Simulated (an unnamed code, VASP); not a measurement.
## Cross-check of SnO2 between VASP and the unnamed code

Wanted: the spread between two codes on one cell, functional and k mesh. The cell is taken from a series of runs on this material, whose earlier steps may have relaxed, scaled, displaced or heated it; both programs get it as it stands.

Method: plane waves, with VASP 6.6.1 beside it; LDA, in the unnamed code.

## (1) The starting structure

Symmetry: Cmmm, No. 65, orthorhombic system. The conventional cell has a = 6.829 Å, b = 6.930 Å, c = 3.249 Å, α = 90.00°, β = 90.00°, γ = 90.00°. Nearest to Sn lie 6 O at 2.10 Å. Nearest to Sn lie 6 O at 2.09 to 2.14 Å. O has 3 Sn at 2.10 to 2.14 Å nearest. O has 3 Sn at 2.09 to 2.10 Å nearest. Farther neighbours and most contacts between anions are not listed.

## (2) the unnamed code: single point, LDA, pair 1

The unnamed code runs on its PAW soft_1 files.

With cell and atoms fixed, the geometry can't cause a difference; cores, projectors, grids and the points listed under the comparison can.

File input.yaml:

```yaml
crystal:
  lattice:
    - [-3.248897, 3.41447, 3.465231315]
    - [3.248897, -3.41447, 3.465231315]
    - [3.248897, 3.41447, -3.465231315]
  atoms:
    - { symbol: Sn, position: [1.0, 0.25, 0.75] }
    - { symbol: Sn, position: [0.0, 0.75, 0.25] }
    - { symbol: Sn, position: [0.5, 0.5, 0.5] }
    - { symbol: Sn, position: [0.5, 0.0, 0.0] }
    - { symbol: O, position: [0.1918884703, 0.1918884703, 0.5] }
    - { symbol: O, position: [0.6918560871, 0.75, 0.9418560871] }
    - { symbol: O, position: [0.1918884703, 0.6918884703, 1.0] }
    - { symbol: O, position: [0.3081439129, 0.75, 0.5581439129] }
    - { symbol: O, position: [0.6918560871, 0.25, 0.4418560871] }
    - { symbol: O, position: [0.3081439129, 0.25, 0.0581439129] }
    - { symbol: O, position: [0.8081115297, 0.3081115297, 0.0] }
    - { symbol: O, position: [0.8081115297, 0.8081115297, 0.5] }
kpoints:
  mp_grid: { grid: [6, 6, 6] }
  band_path:
    path:
      - [0.0, 0.0, 0.0]
      - [0.5, -0.5, 0.5]
      - [0.47634207, -0.47634207, 0.52365793]
      - [-0.47634207, 0.47634207, 0.47634207]
      - [0.0, 0.5, 0.0]
      - [0.25, 0.25, 0.25]
      - [0.5, 0.0, 0.0]
      - [0.0, 0.0, 0.5]
    npoints: 1
hamiltonian:
  xc: lda
  pseudopotentials: { kind: paw, paw: { folder: soft_1 }, xc_functional: pbe }
scf:
  occupations: { method: fermi_dirac, width: 0.02 }
  n_extra_bands: 8
output:
  eigenvalues: true
  forces: true
  stress: true
```

The run is started by

```bash
$ dft run input.yaml --threads 2 --pin off --max-ram 92160MiB --backend cuda --events-out ev --progress --plain --runs-dir out --devices 1 --max-vram 13GiB
```

Numbers of over 12 decimals in the logs are rounded to 6 here.

Log:

```text
scf.n_extra_bands = 8 over 52 filled bands (N_el = 104.0): the run solves 60 bands
GPUs: using 1 of 1 available (devices: 1).
Engine: dft, x86_64-unknown-linux-gnu
Pseudopotentials: kind: paw
Pseudopotential: Sn, paw, valence charge 14, recommended cutoff 420 eV (normal), soft_1/Sn.paw
Pseudopotential: O, paw, valence charge 6, recommended cutoff 420 eV (normal), soft_1/O.paw
Functional definition: SPW92
  exchange = slater_x
  correlation = pw_c
device memory: the entry about to start is reckoned to put 3.1 GiB on a device that reports 64.5 GiB free (of which the cap on the GPU budget leaves the run 13.0 GiB)
GPU FFT provider: cuFFT
GPU libraries: cuBLAS 13.8.2, cuFFT 12.4.0, cuSOLVER 12.3.4
Crystal: 12 atoms, lattice volume = 153.763 Å³
Basis set: ecut = 420 eV, 3003 PW (Γ)
Bands: 60, of which v1, the nominal top of the filled ones, is band 52 counted from 1 (51 counted from 0)
Symmetry: 16 space group operations
Space group: Cmmm (ITA 65), of the structure as read, at distance tolerance 5.4e-5 Å
k-points: 46 of 216
Non-local potential: Sn, projectors of the file, l = 0: 2, l = 1: 2, l = 2: 2, l = 3: 1
Non-local potential: O, projectors of the file, l = 0: 2, l = 1: 2, l = 2: 1
PAW form: soft (Blöchl's): semilocal exchange-correlation on the pseudo side does not see the compensation charge
PAW frozen core: Sn, regenerated for the run's functional, and the local potential with it (the file was generated under x = pbe(κ = 0.804, μ = 0.219515), c = pbe(β = 0.066725))
PAW frozen core: O, regenerated for the run's functional, and the local potential with it (the file was generated under x = pbe(κ = 0.804, μ = 0.219515), c = pbe(β = 0.066725))
PAW one-centre angular grid: Sn, 590 points (default); XC on 64 Gauss nodes
PAW one-centre angular grid: O, 110 points (default); XC on 64 Gauss nodes
Initial density: superposition of atomic densities (chi_scale 0.1, normalization cell, long waves kept (reshape's long-wave potential 0.00 eV rms))
Initial wavefunctions: pseudopotential atomic-orbital guess
GPU buffer pool allocated for 64000 grid points (all kernels)
GPU transforms: local potential and band sums: pruned to the plane-wave sphere, on 40×40×40
Functional: x = slater, c = lda
SCF iter   1: F=—  HF=-27961.687247 eV  |F-HF|=—  |Δ(HF+E_count)|=         —  Δρ=6.23e-2  dr2=4.16e0  ethr=3.10e-3  ⟨swp⟩=6.3  Hψ=10948  notcnv=0
preconditioner: auto → Resta (q_TF=auto, 2.556 Å⁻¹)  ε∞=3.9  [insulator: Δε(μ)=0.780 eV  Ē_g=18.041 eV  σ=0.020 eV  W_gap=1.00  n_scr=42 (ndim 8)  ℏωp=30.5 eV  f_vac=0.000  D(μ)=0.00/eV (n_scr^D=0)  ε∞_Penn≈3.9]
SCF iter   2: F=—  HF=-27960.780653 eV  |F-HF|=—  |Δ(HF+E_count)|=   9.07e-1  Δρ=3.24e-2  dr2=8.36e-1  ethr=3.10e-3  ⟨swp⟩=3.0  Hψ=5841  notcnv=0  defer=148
SCF iter   3: F=—  HF=-27960.560361 eV  |F-HF|=—  |Δ(HF+E_count)|=   2.20e-1  Δρ=7.71e-3  dr2=7.30e-2  ethr=8.03e-4  ⟨swp⟩=3.1  Hψ=4264  notcnv=0  defer=148
SCF iter   4: F=—  HF=-27960.546875 eV  |F-HF|=—  |Δ(HF+E_count)|=   1.35e-2  Δρ=1.37e-3  dr2=2.77e-3  ethr=7.02e-5  ⟨swp⟩=2.3  Hψ=3570  notcnv=0  defer=148
SCF iter   5: F=—  HF=-27960.547302 eV  |F-HF|=—  |Δ(HF+E_count)|=   4.27e-4  Δρ=4.60e-4  dr2=2.43e-4  ethr=2.66e-6  ⟨swp⟩=2.2  Hψ=4627  notcnv=0  defer=148
SCF iter   6: F=—  HF=-27960.546921 eV  |F-HF|=—  |Δ(HF+E_count)|=   3.81e-4  Δρ=5.91e-5  dr2=5.97e-6  ethr=2.33e-7  ⟨swp⟩=2.2  Hψ=4892  notcnv=0  defer=148
SCF iter   7: F=—  HF=-27960.547270 eV  |F-HF|=—  |Δ(HF+E_count)|=   3.49e-4  Δρ=1.02e-5  dr2=1.48e-7  ethr=5.74e-9  ⟨swp⟩=2.1  Hψ=3895  notcnv=0  defer=148
SCF iter   8: F=-27960.547270 eV  HF=-27960.547270 eV  |F-HF|=1.67e-8  |Δ(HF+E_count)|=   3.11e-8  Δρ=4.66e-6  dr2=2.66e-8  ethr=9.62e-11  ⟨swp⟩=12.4  Hψ=12389  notcnv=0
SCF 1 converged in 8 iterations: F = -27960.547270 eV  dr2 = 2.66e-8
  greatest PAW one-centre occupation: 0.997 electrons in one spin orbital (limit 2), on the Sn atom at site 3 (counted from 0), in its partial waves of l = 2
device memory: the entry about to start is reckoned to put 2.0 GiB on a device that reports 61.7 GiB free (of which the cap on the GPU budget leaves the run 13.0 GiB)
NSCF: frozen V_eff on 8 k-points
SCF converged after 8 iterations
Free energy (F): -27960.547270 eV
Harris-Foulkes:  -27960.547270 eV  (|F-HF|=1.67e-8)
Internal energy: -27960.547269 eV  (E = F + TS)
E sigma→0 (E₀):  -27960.547270 eV
Entropy (-TS):   -0.000000 eV (-0.000 meV/atom)
Fermi energy:    8.328258 eV
--- Per-component energies (eV) ---
  E_band       = -366.390198
  E_kinetic    = 2015.115233
  E_local      = -6639.923901  (includes V_loc(G=0)·N_el)
  E_nonlocal   = 1032.694248
  E_hartree    = 2971.557097
  E_xc         = -1054.755313
  E_vxc        = -1039.475607  (∫ρ·V_xc dr)
  E_paw        = -18130.704761  (= ΣΔE_a)
  E_vpaw       = -1677.917654  (= ΣTr[D̂ρ^β])
  E_aug_tail   = 0.007607  (compensation charges beyond the density's cutoff)
  E_ewald      = -8157.012414
  E_core_change = 2.474936  (= ΣΔE_core)
  E_smearing   = -0.000000  (= −TS)
  E_closure    = -0.000000  (closes the sum)
  Σ components = -27960.547270   (vs F -27960.547270, Δ=0.00e0)
--- Forces (eV/Å), atoms counted from 1 ---
  atom   1  Sn     0.00000000     0.00000000     0.00000000
  atom   2  Sn     0.00000000     0.00000000     0.00000000
  atom   3  Sn     0.00000000     0.00000000     0.00000000
  atom   4  Sn     0.00000000     0.00000000     0.00000000
  atom   5  O     -0.00000000    -0.00000000     0.00268022
  atom   6  O     -0.00000000    -0.00019616     0.00000000
  atom   7  O     -0.00000000    -0.00000000     0.00268022
  atom   8  O     -0.00000000     0.00019616     0.00000000
  atom   9  O     -0.00000000    -0.00019616     0.00000000
  atom  10  O     -0.00000000     0.00019616     0.00000000
  atom  11  O      0.00000000    -0.00000000    -0.00268022
  atom  12  O      0.00000000     0.00000000    -0.00268022
  max |Σ_I F_I| component: 1.39e-17 eV/Å
--- Stress (GPa, compression-positive) ---
      -14.574641       0.000000       0.000000
        0.000000     -10.315368       0.000000
        0.000000       0.000000     -14.922785
  P = ⅓ Tr σ = -13.2709 GPa (-132.709 kbar)
--- Band table (eV; the first three rows and the last of 46) ---
  k-point 0: bands = [... 48 lower, 7.3501, 7.4317, 7.4410, 8.1320, 8.5234, 12.1556, 12.2377, 13.4129, ... 4 higher]
  k-point 1: bands = [... 48 lower, 7.2584, 7.3684, 7.4107, 8.0315, 9.3766, 12.2872, 12.4421, 13.4406, ... 4 higher]
  k-point 2: bands = [... 48 lower, 7.2259, 7.3363, 7.4958, 7.8445, 10.6923, 12.3682, 12.9523, 13.5177, ... 4 higher]
  k-point 45: bands = [... 48 lower, 6.8568, 7.0535, 7.2043, 7.3657, 11.9779, 12.0786, 13.3426, 13.3831, ... 4 higher]
```

Run time: 13 s. Hardware: 1 × NVIDIA H100 80GB HBM3 (shared by up to 6 runs) with 2 threads of AMD EPYC 7R13 (Zen 3), shared host; peak memory 0.93 GiB.

## (3) VASP: single point, LDA, pair 1

The same cell, functional (in two slightly different forms), mesh and smearing now go to VASP, with its own data sets.

Lines of VASP's logs that name or quote its potential files are left out.

File INCAR:

```
SYSTEM = SnO2
PREC = Accurate
ENCUT = 600
EDIFF = 1E-06
NELM = 120
ISMEAR = -1
SIGMA = 0.02
LREAL = .FALSE.
ALGO = Normal
GGA = PW92
NBANDS = 64
LORBIT = 11
LWAVE = .FALSE.
LCHARG = .FALSE.
ISIF = 2
LASPH = .TRUE.
GGA_COMPAT = .FALSE.
EFERMI = MIDGAP
KPAR = 2
```

File POSCAR:

```
SnO2
1.0
   -3.2488970000      3.4144700000      3.4652313150
    3.2488970000     -3.4144700000      3.4652313150
    3.2488970000      3.4144700000     -3.4652313150
Sn O
4 8
Direct
    0.0000000000      0.2500000000      0.7500000000
    0.0000000000      0.7500000000      0.2500000000
    0.5000000000      0.5000000000      0.5000000000
    0.5000000000      0.0000000000      0.0000000000
    0.1918884703      0.1918884703      0.5000000000
    0.6918560871      0.7500000000      0.9418560871
    0.1918884703      0.6918884703      0.0000000000
    0.3081439129      0.7500000000      0.5581439129
    0.6918560871      0.2500000000      0.4418560871
    0.3081439129      0.2500000000      0.0581439129
    0.8081115297      0.3081115297      0.0000000000
    0.8081115297      0.8081115297      0.5000000000
```

File KPOINTS:

```
Automatic mesh
0
Gamma
6 6 6
0 0 0
```

PAW data sets: Sn_d and O (LDA family, release 64).

The run is started by

```bash
$ mpirun -np 2 vasp_std
```

Log:

```text
[banner, memory and clock lines left out]
running    2 mpi-ranks, on    1 nodes
 distrk:  each k-point on    1 cores,    2 groups
 distr:  one band on    1 cores,    1 groups

 POSCAR found type information on POSCAR SnO
 POSCAR found :  2 types and      12 ions
|                                                                             |
|               ----> ADVICE to this user running VASP <----                  |
|                                                                             |
|     You enforced a specific xc type in the INCAR file but a different       |
|     [... a line on the potential file left out ...]
|     I HOPE YOU KNOW WHAT YOU ARE DOING!                                     |
|                                                                             |

 LDA part: xc-table for (Slater(with rela. corr.)+PW92), standard interpolation
 POSCAR, INCAR and KPOINTS ok, starting setup
 FFT: planning ... GRIDC
 FFT: planning ... GRID_SOFT
 FFT: planning ... GRID
 WAVECAR not read
 entering main loop
       N       E                     dE             d eps       ncg     rms          rms(c)
DAV:   1     0.166155466489E+04    0.16616E+04   -0.52745E+04  6824   0.275E+03
DAV:   2     0.278296160552E+03   -0.13833E+04   -0.13104E+04  6112   0.849E+02
DAV:   3    -0.644501999794E+02   -0.34275E+03   -0.33350E+03  6440   0.293E+02
DAV:   4    -0.952439188279E+02   -0.30794E+02   -0.30426E+02  7344   0.960E+01
DAV:   5    -0.961816694703E+02   -0.93775E+00   -0.93447E+00  6896   0.175E+01    0.213E+01
DAV:   6    -0.842972802888E+02    0.11884E+02   -0.42092E+01  9320   0.709E+01    0.808E+00
DAV:   7    -0.843824364489E+02   -0.85156E-01   -0.45652E+00  6576   0.893E+00    0.451E+00
DAV:   8    -0.842329807423E+02    0.14946E+00   -0.79839E-01  8232   0.518E+00    0.123E+00
DAV:   9    -0.841892770362E+02    0.43704E-01   -0.18082E-01  9088   0.387E+00    0.194E-01
DAV:  10    -0.841899482567E+02   -0.67122E-03   -0.13711E-02  8008   0.787E-01    0.100E-01
DAV:  11    -0.841899817925E+02   -0.33536E-04   -0.84821E-04  8968   0.248E-01    0.446E-02
DAV:  12    -0.841899781341E+02    0.36584E-05   -0.69617E-05  7816   0.606E-02    0.313E-02
DAV:  13    -0.841899725306E+02    0.56035E-05   -0.26566E-05  7912   0.277E-02    0.538E-03
DAV:  14    -0.841899725489E+02   -0.18277E-07   -0.22531E-06  5120   0.916E-03
   1 F= -.84189973E+02 E0= -.84189972E+02  d E =-.127119E-06
```

From OUTCAR (step 3):

```text
ion  position               nearest neighbor table
   1  0.000  0.250  0.750-   5 2.10   7 2.10  11 2.10  12 2.10   9 2.10  10 2.10   2 3.25   2 3.25

  LATTYP: Found a body centered orthorhombic cell.
 ALAT       =     6.4977940000
 B/A-ratio  =     1.0509628345
 C/A-ratio  =     1.0665870032

 Subroutine GETGRP returns: Found  8 space group operations
 (whereof  4 operations were pure point group operations)

The static configuration has the point symmetry C_2h.
 The point group associated with its full space group is D_2h.

 Found     46 irreducible k-points:

   k-points           NKPTS =     46   k-points in BZ     NKDIM =     46   number of bands    NBANDS=     64

   dimension x,y,z NGX =    48 NGY =   48 NGZ =   48
   dimension x,y,z NGXF=    96 NGYF=   96 NGZF=   96

   ENCUT  =  600.0 eV  44.10 Ry    6.64 a.u.  11.68 11.68 11.68*2*pi/ulx,y,z

   NELECT =     104.0000    total number of electrons

 k-points in reciprocal lattice and weights: Automatic mesh
   0.00000000  0.00000000  0.00000000       0.005
   0.16666667  0.00000000 -0.00000000       0.019
   0.33333333  0.00000000 -0.00000000       0.019
   0.50000000  0.00000000  0.00000000       0.009
  -0.00000000  0.16666667  0.00000000       0.019
   0.16666667  0.16666667  0.00000000       0.037
   0.33333333  0.16666667 -0.00000000       0.037
   0.50000000  0.16666667 -0.00000000       0.037
  -0.33333333  0.16666667  0.00000000       0.037
[...]
-0.33333333 -0.33333333  0.33333333       0.009
   0.50000000  0.50000000  0.50000000       0.005

 average (electrostatic) potential at core
       1-100.2514       2-100.2514       3-100.3192       4-100.3192       5 -69.7915
       6 -69.9178       7 -69.7915       8 -69.9178       9 -69.9178      10 -69.9178
      11 -69.7915      12 -69.7915

 E-fermi :   5.2354

 k-point     1 :       0.0000    0.0000    0.0000
  band No.  band energies     occupation
    ...
     48       4.1739      2.00000
     49       4.2364      2.00000
     50       4.3182      2.00000
     51       4.3295      2.00000
     52       5.0259      1.99994
     53       5.4440      0.00006
     54       9.0635      0.00000
     55       9.1463      0.00000
     56      10.3168      0.00000
     57      10.7596      0.00000
    ...

 k-point     2 :       0.1667    0.0000   -0.0000
  band No.  band energies     occupation
    ...
     48       4.0335      2.00000
     49       4.1148      2.00000
     50       4.2568      2.00000
     51       4.2936      2.00000
     52       4.8942      2.00000
     53       6.2032      0.00000
     54       9.3190      0.00000
     55       9.4037      0.00000
     56      10.0935      0.00000
     57      10.8927      0.00000
    ...

 k-point     3 :       0.3333    0.0000   -0.0000
  band No.  band energies     occupation
    ...
     48       4.0722      2.00000
     49       4.1109      2.00000
     50       4.1211      2.00000
     51       4.3296      2.00000
     52       4.6014      2.00000
     53       7.4171      0.00000
     54       9.5266      0.00000
     55       9.9814      0.00000
     56      10.0671      0.00000
     57      11.2087      0.00000
    ...

  Total      -13.0590718     -9.4081663    -13.8974512      0.0000000      0.0000000      0.0000000
  in kB     -136.0728325    -98.0311509   -144.8085731      0.0000000      0.0000000      0.0000000
  external PRESSURE =    -126.3041855 kB  Pullay stress =       0.0000000 kB

  energy-cutoff  :      600.00
  volume of cell :      153.76
      direct lattice vectors                 reciprocal lattice vectors
    -3.248897000  3.414470000  3.465231315     0.000000000  0.146435611  0.144290512
     3.248897000 -3.414470000  3.465231315     0.153898385  0.000000000  0.144290512
     3.248897000  3.414470000 -3.465231315     0.153898385  0.146435611  0.000000000

 POSITION                                       TOTAL-FORCE (eV/Angst)
 -----------------------------------------------------------------------------------
      3.24890      1.70724     -1.73262        -0.000000      0.000000      0.000000
      3.24890     -1.70724      1.73262        -0.000000      0.000000      0.000000
      1.62445      1.70724      1.73262        -0.000000      0.000000      0.000000
     -1.62445      1.70724      1.73262        -0.000000      0.000000      0.000000
      1.62445      1.70724     -0.40274         0.000000      0.000000      0.033821
      3.24890      3.01741      1.73262        -0.000000      0.027605      0.000000
      1.62445     -1.70724      3.06249         0.000000      0.000000      0.033821
      3.24890      0.39706      1.73262         0.000000     -0.027605      0.000000
      0.00000      3.01741      1.73262        -0.000000      0.027605      0.000000
     -0.00000      0.39706      1.73262         0.000000     -0.027605      0.000000
     -1.62445      1.70723      3.86797         0.000000      0.000000     -0.033821
      1.62445      1.70724      3.86797         0.000000      0.000000     -0.033821
 -----------------------------------------------------------------------------------
    total drift:                                0.000000     -0.000000     -0.000000

  FREE ENERGIE OF THE ION-ELECTRON SYSTEM (eV)
  ---------------------------------------------------
  free  energy   TOTEN  =       -84.1899725489 eV

  energy  without entropy=      -84.1899724218  energy(sigma->0) =      -84.18997249

 total charge
# of ion       s       p       d       tot
------------------------------------------
    1        0.897   1.033  10.316  12.246
    2        0.897   1.033  10.316  12.246
    3        0.896   1.028  10.313  12.236
    4        0.896   1.028  10.313  12.236
    5        1.546   3.440   0.000   4.987
    6        1.547   3.452   0.000   4.999
    7        1.546   3.440   0.000   4.987
    8        1.547   3.452   0.000   4.999
    9        1.547   3.452   0.000   4.999
   10        1.547   3.452   0.000   4.999
   11        1.546   3.440   0.000   4.987
   12        1.546   3.440   0.000   4.987
--------------------------------------------------
tot         15.959  31.691  41.258  88.907

[... 3 further parts left out ...]
```

The run ends at a pressure of -12.63 GPa, with forces up to 0.034 eV/Å.

## (4) Differences

Known differences besides the potentials themselves: the cutoff is 420 eV in the unnamed code and 600 eV in VASP; VASP's log shows a relativistic correction to its local exchange, the unnamed code's none. Total energies have different zeros and are not compared.

Compared:

```
              quantity  unnamed   VASP  difference
        pressure (GPa)  -13.27  -12.63       -0.64
gap on the k mesh (eV)   0.391   0.418      -0.027
```

The largest component of a force difference here is 31 meV/Å. A gap on the mesh is an upper bound, since the band edges may lie between its points.

(Continued in part 2 of 2.)

[Lines on the potential files, build, host, timing and source positions are cut from VASP's logs without a mark.]

[Logs are printed without paths, hosts, clocks, repeated set-up lines and the standing remarks that a program may print on its own settings, such as how far it seeks lower states.]

[Hosts, paths, dates, database ids (printed as entryN), source tags and the programs' standing remarks are cut or masked in the printed files.]

[VASP runs that did not converge can be left out without a line of their own.]
